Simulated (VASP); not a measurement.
# K2S (K2S (Fm-3m)) (Fm-3m) in VASP: further runs

K2S (K2S (Fm-3m)) is run at these levels: PBEsol; tasks: single point, relaxation of the atoms.

Everything below comes from runs of VASP 6.6.1. Logs are shortened: lines on timing, memory, paths and dates and some standing lists are left out, and cuts for length are marked.

## Step 1: The cell of the first run

It takes space group Fm-3m (No. 225, cubic). The conventional cell has a = 7.335 Å, b = 7.335 Å, c = 7.335 Å, α = 90.00°, β = 90.00°, γ = 90.00°. K (site symmetry -43m) has 4 S at 3.18 Å and 6 K at 3.67 Å within 4.2 Å. Within 4.2 Å of S (site symmetry m-3m) lie 8 K at 3.18 Å.

## Step 2: Single point, PBEsol

Contents of INCAR:

```
SYSTEM = K2S
PREC     = Accurate       ! precision mode
ENCUT    = 500            ! plane-wave cutoff, eV
EDIFF    = 1E-6           ! SCF threshold, eV
ISMEAR   = 0              ! smearing method
SIGMA    = 0.01           ! smearing width, eV
LREAL    = .FALSE.        ! projectors in reciprocal space
LASPH    = .TRUE.         ! aspherical terms in the spheres
NELM     = 120            ! most SCF steps
ALGO     = Normal         ! electronic algorithm
ISIF     = 2              ! what is computed and relaxed
LWAVE    = .FALSE.        ! write WAVECAR
LCHARG   = .FALSE.        ! write CHGCAR
GGA      = PS             ! functional
ISYM     = 0            
NBANDS   = 19             ! bands
GGA_COMPAT= .FALSE.
```

Contents of KPOINTS:

```
Automatic mesh
0
Gamma
  2 3 3
  0.25 0.25 0.25
```

Contents of POSCAR:

```
K2S
1.0
    0.0000000000      3.6674175000      3.6674175000
    3.6674175000      0.0000000000      3.6674175000
    3.6674175000      3.6674175000      0.0000000000
K S
2 1
Direct
    0.7500000000      0.7500000000      0.7500000000
    0.2500000000      0.2500000000      0.2500000000
    0.0000000000      0.0000000000      0.0000000000
```

Potentials or basis: VASP PAW PBE potentials, release 64 (K_sv, S).

Run with:

```bash
$ cat potpaw_PBE.64/K_sv/POTCAR potpaw_PBE.64/S/POTCAR > POTCAR
$ mpirun -np 1 vasp_std > vasp.out
```

OUTCAR:

```text
SYSTEM = K2S
   PREC = Accurate
   ENCUT = 500
   EDIFF = 1E-6
   ISMEAR = 0
   LREAL = .FALSE.
   LASPH = .TRUE.
   NELM = 120
   ISIF = 2
   GGA = PS
   ISYM = 0

 ion  position               nearest neighbor table
   1  0.750  0.750  0.750-   3 3.18   3 3.18   3 3.18   3 3.18   2 3.67   2 3.67   2 3.67   2 3.67
                             2 3.67   2 3.67
   2  0.250  0.250  0.250-   3 3.18   3 3.18   3 3.18   3 3.18   1 3.67   1 3.67   1 3.67   1 3.67
                             1 3.67   1 3.67
   3  0.000  0.000  0.000-   1 3.18   1 3.18   2 3.18   2 3.18   1 3.18   1 3.18   2 3.18   2 3.18

IMPORTANT INFORMATION: All symmetrisations will be switched off!
NOSYMM: (Re-)initialisation of all symmetry stuff for point group C_1.

----------------------------------------------------------------------------------------

                                     Primitive cell

  volume of cell :      98.6532

  direct lattice vectors                    reciprocal lattice vectors
     0.000000000  3.667417500  3.667417500    -0.136335719  0.136335719  0.136335719
     3.667417500  0.000000000  3.667417500     0.136335719 -0.136335719  0.136335719
     3.667417500  3.667417500  0.000000000     0.136335719  0.136335719 -0.136335719

  length of vectors
     5.186511567  5.186511567  5.186511567     0.236140391  0.236140391  0.236140391

  position of ions in fractional coordinates (direct lattice)
     0.750000000  0.750000000  0.750000000
     0.250000000  0.250000000  0.250000000
     0.000000000  0.000000000  0.000000000

  ion indices of the primitive-cell ions
   primitive index   ion index
                 1           1
                 2           2
                 3           3

----------------------------------------------------------------------------------------

 KPOINTS: Automatic mesh

Automatic generation of k-mesh.
 Grid dimensions read from file:
 generate k-points for:    2    3    3

 Generating k-lattice:

  Cartesian coordinates                     Fractional coordinates (reciprocal lattice)
    -0.068167859  0.068167859  0.068167859     0.500000000  0.000000000  0.000000000
     0.045445240 -0.045445240  0.045445240     0.000000000  0.333333333  0.000000000
     0.045445240  0.045445240 -0.045445240     0.000000000  0.000000000  0.333333333

  Length of vectors
     0.118070196  0.078713464  0.078713464

  Shift w.r.t. Gamma in fractional coordinates (k-lattice)
     0.250000000  0.250000000  0.250000000

 -----------------------------------------------------------------------------
|                                                                             |
|           W    W    AA    RRRRR   N    N  II  N    N   GGGG   !!!           |
|           W    W   A  A   R    R  NN   N  II  NN   N  G    G  !!!           |
|           W    W  A    A  R    R  N N  N  II  N N  N  G       !!!           |
|           W WW W  AAAAAA  RRRRR   N  N N  II  N  N N  G  GGG   !            |
|           WW  WW  A    A  R   R   N   NN  II  N   NN  G    G                |
|           W    W  A    A  R    R  N    N  II  N    N   GGGG   !!!           |
|                                                                             |
|     Your reciprocal lattice and k-lattice belong to different lattice       |
|     classes:                                                                |
|                                                                             |
|        The reciprocal lattice is body-centered cubic,                       |
|        whereas your k-lattice is base-centered monoclinic.                  |
|                                                                             |
|     Results are often still useful ...                                      |
|                                                                             |
 -----------------------------------------------------------------------------

 WARNING: IBZKPT: internal override: KBLOWUP is changed to .FALSE.
      ... skipping the blow-up phase ...

 Subroutine IBZKPT returns following result:
 ===========================================

 Found     18 irreducible k-points:

 Following reciprocal coordinates:
            Coordinates               Weight
  0.125000  0.083333  0.083333      1.000000
 -0.375000  0.083333  0.083333      1.000000
  0.125000  0.416667  0.083333      1.000000
 -0.375000  0.416667  0.083333      1.000000
  0.125000 -0.250000  0.083333      1.000000
 -0.375000 -0.250000  0.083333      1.000000
[... 10 lines left out ...]
  0.125000 -0.250000 -0.250000      1.000000
 -0.375000 -0.250000 -0.250000      1.000000
   k-points           NKPTS =     18   k-points in BZ     NKDIM =     18   number of bands    NBANDS=     19
   number of dos      NEDOS =    301   number of ions     NIONS =      3
   total plane-waves  NPLWV =  64000
   dimension x,y,z NGX =    40 NGY =   40 NGZ =   40
   dimension x,y,z NGXF=    80 NGYF=   80 NGZF=   80
   ions per type =               2   1
   NGX,Y,Z   is equivalent  to a cutoff of  12.82, 12.82, 12.82 a.u.
   NGXF,Y,Z  is equivalent  to a cutoff of  25.64, 25.64, 25.64 a.u.
 SYSTEM =  K2S
   PREC   = accura    normal or accurate (medium, high low for compatibility)
   ISTART =      0    job   : 0-new  1-cont  2-samecut
   ICHARG =      2    charge: 1-file 2-atom 10-const
   ISPIN  =      1    spin polarized calculation?
   LNONCOLLINEAR =      F non collinear calculations
   LSORBIT =      F    spin-orbit coupling
   LASPH  =      T    aspherical Exc in radial PAW
   ENCUT  =  500.0 eV  36.75 Ry    6.06 a.u.   9.46  9.46  9.46*2*pi/ulx,y,z
   NELM   =    120;   NELMIN=  2; NELMDL= -5     # of ELM steps
   EDIFF  = 0.1E-05   stopping-criterion for ELM
   LREAL  =      F    real-space projection
   EDIFFG = 0.1E-04   stopping-criterion for IOM
   NSW    =      0    number of steps for IOM
   IBRION =     -1    ionic relax: 0-MD 1-quasi-New 2-CG
   NFREE  =      0    steps in history (QN), initial steepest desc. (CG)
   ISIF   =      2    stress and relaxation
   ISYM   =      0    0-nonsym 1-usesym 2-fastsym
   POTIM  = 0.5000    time-step for ionic-motion
   TEBEG  =    0.0;   TEEND  =   0.0 temperature during run
   PSTRESS=    0.0 pullay stress
   NELECT =      24.0000    total number of electrons
   NUPDOWN=      -1.0000    fix difference up-down
   EMIN   =  10.00;   EMAX   =-10.00  energy-range for DOS
   EFERMI =   0.00;   METHOD = LEGACY
   ISMEAR =     0;   SIGMA  =   0.01  broadening in eV -4-tet -1-fermi 0-gaus
   EFERMI_NEDOS =   21; number of points for ismear=-14 and -15
   IALGO  =     38    algorithm
   IMIX   =      4    mixing-type and parameters
     AMIX     =   0.40;   BMIX     =  1.00
     AMIX_MAG =   1.60;   BMIX_MAG =  1.00
  volume/ion in A,a.u.               =      32.88       221.91
  Fermi-wavevector in a.u.,A,eV,Ry     =   1.021978  1.931258 14.210457  1.044439
  Thomas-Fermi vector in A             =   2.155632
   LORBIT       =      0    0 simple, 1 ext, 2 COOP (PROOUT), +10 PAW based schemes
   GGA     = PS    functional components
   LHFCALC =     F    Hartree Fock is set to
   AEXX    =    0.0000 exact exchange contribution
   IVDW    =     0    specifies the selected vdW correction
   LEPSILON=     F    determine dielectric tensor
   LRPA    =     F    only Hartree local field effects (RPA)
 non-spin polarized calculation
 Gauss-broadening in eV      SIGMA  =   0.01
  energy-cutoff  :      500.00
  volume of cell :       98.65
 maximum number of plane-waves:      2520
 NGX is ok and might be reduce to    40
   NGX = 19   NGY = 19   NGZ = 19

 number of electron      23.9999997 magnetization

 Free energy of the ion-electron system (eV)
  ---------------------------------------------------
  ext. energy  EPLUGINS =         0.00000000
  ---------------------------------------------------
  free energy    TOTEN  =        -9.86128634 eV

  energy without entropy =       -9.86128634  energy(sigma->0) =       -9.86128634

 E-fermi :  -0.3015     XC(G=0):  -7.6092

 val. band max:       -0.3636952892   @ k =  -0.3750   0.0833   0.4167
 cond. band min:       2.2419774034   @ k =   0.1250   0.0833   0.0833
 fundamental gap:      2.6056726925
 Fermi energy:        -0.3014991838

 k-point     1 :       0.1250    0.0833    0.0833
  band No.  band energies     occupation
      1     -29.3289      2.00000
      2     -29.2391      2.00000
      3     -13.0085      2.00000
      4     -12.9961      2.00000
      5     -12.9930      2.00000
      6     -12.7666      2.00000
[... 11 lines left out ...]
     18       7.3097      0.00000
     19       7.9056      0.00000

 k-point     2 :      -0.3750    0.0833    0.0833
  band No.  band energies     occupation
      1     -29.2930      2.00000
      2     -29.2730      2.00000
      3     -13.0336      2.00000
      4     -12.9470      2.00000
      5     -12.9455      2.00000
      6     -12.8544      2.00000
[... 11 lines left out ...]
     18       7.1235      0.00000
     19       7.6465      0.00000

 k-point     3 :       0.1250    0.4167    0.0833
  band No.  band energies     occupation
      1     -29.3038      2.00000
      2     -29.2625      2.00000
      3     -13.0487      2.00000
      4     -12.9499      2.00000
      5     -12.9252      2.00000
      6     -12.8818      2.00000
[... 11 lines left out ...]
     18       7.2322      0.00000
     19       7.3123      0.00000

 k-point     4 :      -0.3750    0.4167    0.0833
  band No.  band energies     occupation
      1     -29.2910      2.00000
      2     -29.2739      2.00000
      3     -13.2206      2.00000
      4     -13.0797      2.00000
      5     -13.0071      2.00000
      6     -12.7738      2.00000
[... 11 lines left out ...]
     18       7.2766      0.00000
     19       7.5935      0.00000

 k-point     5 :       0.1250   -0.2500    0.0833
  band No.  band energies     occupation
      1     -29.3074      2.00000
      2     -29.2590      2.00000
      3     -13.0354      2.00000
      4     -12.9795      2.00000
      5     -12.9389      2.00000
      6     -12.8760      2.00000
[... 11 lines left out ...]
     18       7.2006      0.00000
     19       7.5139      0.00000
[... 202 lines left out ...]
      2     -29.2815      2.00000
      3     -13.1916      2.00000
      4     -13.0764      2.00000
      5     -12.9242      2.00000
      6     -12.8617      2.00000
[... 11 lines left out ...]
     18       7.0442      0.00000
     19       7.7102      0.00000

 k-point    16 :      -0.3750    0.4167   -0.2500
  band No.  band energies     occupation
      1     -29.2908      2.00000
      2     -29.2746      2.00000
      3     -13.1619      2.00000
      4     -13.0582      2.00000
      5     -12.9054      2.00000
      6     -12.8817      2.00000
[... 11 lines left out ...]
     18       7.0148      0.00000
     19       7.8208      0.00000

 k-point    17 :       0.1250   -0.2500   -0.2500
  band No.  band energies     occupation
      1     -29.3061      2.00000
      2     -29.2598      2.00000
      3     -13.1007      2.00000
      4     -13.0411      2.00000
      5     -13.0397      2.00000
      6     -12.7750      2.00000
[... 11 lines left out ...]
     18       7.0889      0.00000
     19       7.8739      0.00000

 k-point    18 :      -0.3750   -0.2500   -0.2500
  band No.  band energies     occupation
      1     -29.3100      2.00000
      2     -29.2566      2.00000
      3     -13.0521      2.00000
      4     -12.9357      2.00000
      5     -12.9141      2.00000
      6     -12.9033      2.00000
[... 11 lines left out ...]
     18       7.2606      0.00000
     19       7.3068      0.00000

------------------------ aborting loop because EDIFF is reached ----------------------------------------

  FORCE on cell =-STRESS in cart. coord.  units (eV):
  Direction    XX          YY          ZZ          XY          YZ          ZX
  --------------------------------------------------------------------------------------
  -------------------------------------------------------------------------------------
  Total        0.0393256      0.0351485      0.0351460     -0.0018143     -0.0046289     -0.0018010
  in kB        0.6386669      0.5708299      0.5707892     -0.0294646     -0.0751752     -0.0292484
  external PRESSURE =       0.5934287 kB  Pullay stress =       0.0000000 kB

 VOLUME and BASIS-vectors are now :
 -----------------------------------------------------------------------------
  energy-cutoff  :      500.00
  volume of cell :       98.65
      direct lattice vectors                 reciprocal lattice vectors
     0.000000000  3.667417500  3.667417500    -0.136335719  0.136335719  0.136335719
     3.667417500  0.000000000  3.667417500     0.136335719 -0.136335719  0.136335719
     3.667417500  3.667417500  0.000000000     0.136335719  0.136335719 -0.136335719

 POSITION                                       TOTAL-FORCE (eV/Angst)
 -----------------------------------------------------------------------------------
      5.50113      5.50113      5.50113        -0.000797      0.000448      0.000419
      1.83371      1.83371      1.83371         0.000815     -0.000444     -0.000411
      0.00000      0.00000      0.00000        -0.000017     -0.000005     -0.000008
 -----------------------------------------------------------------------------------
    total drift:                                0.000014     -0.000018      0.000025

  FREE ENERGIE OF THE ION-ELECTRON SYSTEM (eV)
  ---------------------------------------------------
  free  energy   TOTEN  =        -9.8612863432 eV

  energy  without entropy=       -9.8612863432  energy(sigma->0) =       -9.86128634
```

Run time: 16 s. Hardware: 1 thread of Intel Xeon 6975P-C (Granite Rapids), shared host; peak memory 0.24 GiB.

What came out:

| Property | Result |
| --- | --- |
| Free energy | -9.8613 eV |
| Pressure | 0.1 GPa |
| Band gap on the k mesh | 2.61 eV, indirect (least direct gap 2.80 eV) |

Levels at points of the mesh, in eV from the valence-band top:
| k point | band 10 | band 11 | band 12 | band 13 | band 14 | band 15 |
| --- | --- | --- | --- | --- | --- | --- |
| (0.12, 0.08, 0.08) | -0.30 | -0.20 | -0.20 | 2.61 | 5.42 | 5.46 |

Caveat: the k points lie up to 0.74 Å⁻¹ apart; the PAW data sets were made with another functional, which shifts forces and pressure a little.

## Step 3: Relaxation of the atoms, PBEsol

Contents of INCAR:

```
SYSTEM = K2S
PREC = Accurate
ENCUT = 450
EDIFF = 1E-7
ISMEAR = 0
SIGMA = 0.01
LREAL = .FALSE.
LASPH = .TRUE.
NELM = 120
ALGO = Normal
ISIF = 2
LWAVE = .FALSE.
LCHARG = .FALSE.
GGA = PS
IBRION = 2
NSW = 100
EDIFFG = -0.02
ISYM = 0
GGA_COMPAT = .FALSE.
NELMIN = 4
```

KPOINTS is that of step 2.

POSCAR is that of step 2.

Potentials or basis: VASP PAW PBE potentials, release 64 (K_sv, S).

Run with:

```bash
$ cat potpaw_PBE.64/K_sv/POTCAR potpaw_PBE.64/S/POTCAR > POTCAR
$ mpirun -np 1 vasp_std > vasp.out
```

Run time: 10 s. Hardware: 1 thread of Intel Xeon 6975P-C (Granite Rapids), shared host; peak memory 0.2 GiB.

Results (log left out):

* Free energy: -9.8613 eV
* Pressure after relaxing: 0.1 GPa
* Band gap on the k mesh: 2.61 eV, indirect (least direct gap 2.80 eV)

Final structure:
```
CELL_PARAMETERS angstrom
0.00000 3.66742 3.66742
3.66742 0.00000 3.66742
3.66742 3.66742 0.00000
ATOMIC_POSITIONS crystal
K 0.75000 0.75000 0.75000
K 0.25000 0.25000 0.25000
S 0.00000 0.00000 0.00000
```

Levels at points of the mesh, in eV from the valence-band top:
```
           k point  band 9  band 10  band 11  band 12  band 13  band 14  band 15  band 16
(0.12, 0.08, 0.08)   -9.57    -0.30    -0.20    -0.20     2.61     5.43     5.46     7.30
```

Caveat: the k points lie up to 0.74 Å⁻¹ apart; the relaxation stopped at its first step, so nothing moved; the PAW data sets were made with another functional, which shifts forces and pressure a little. PBEsol gaps usually lie below the measured ones, often by a third to a half.
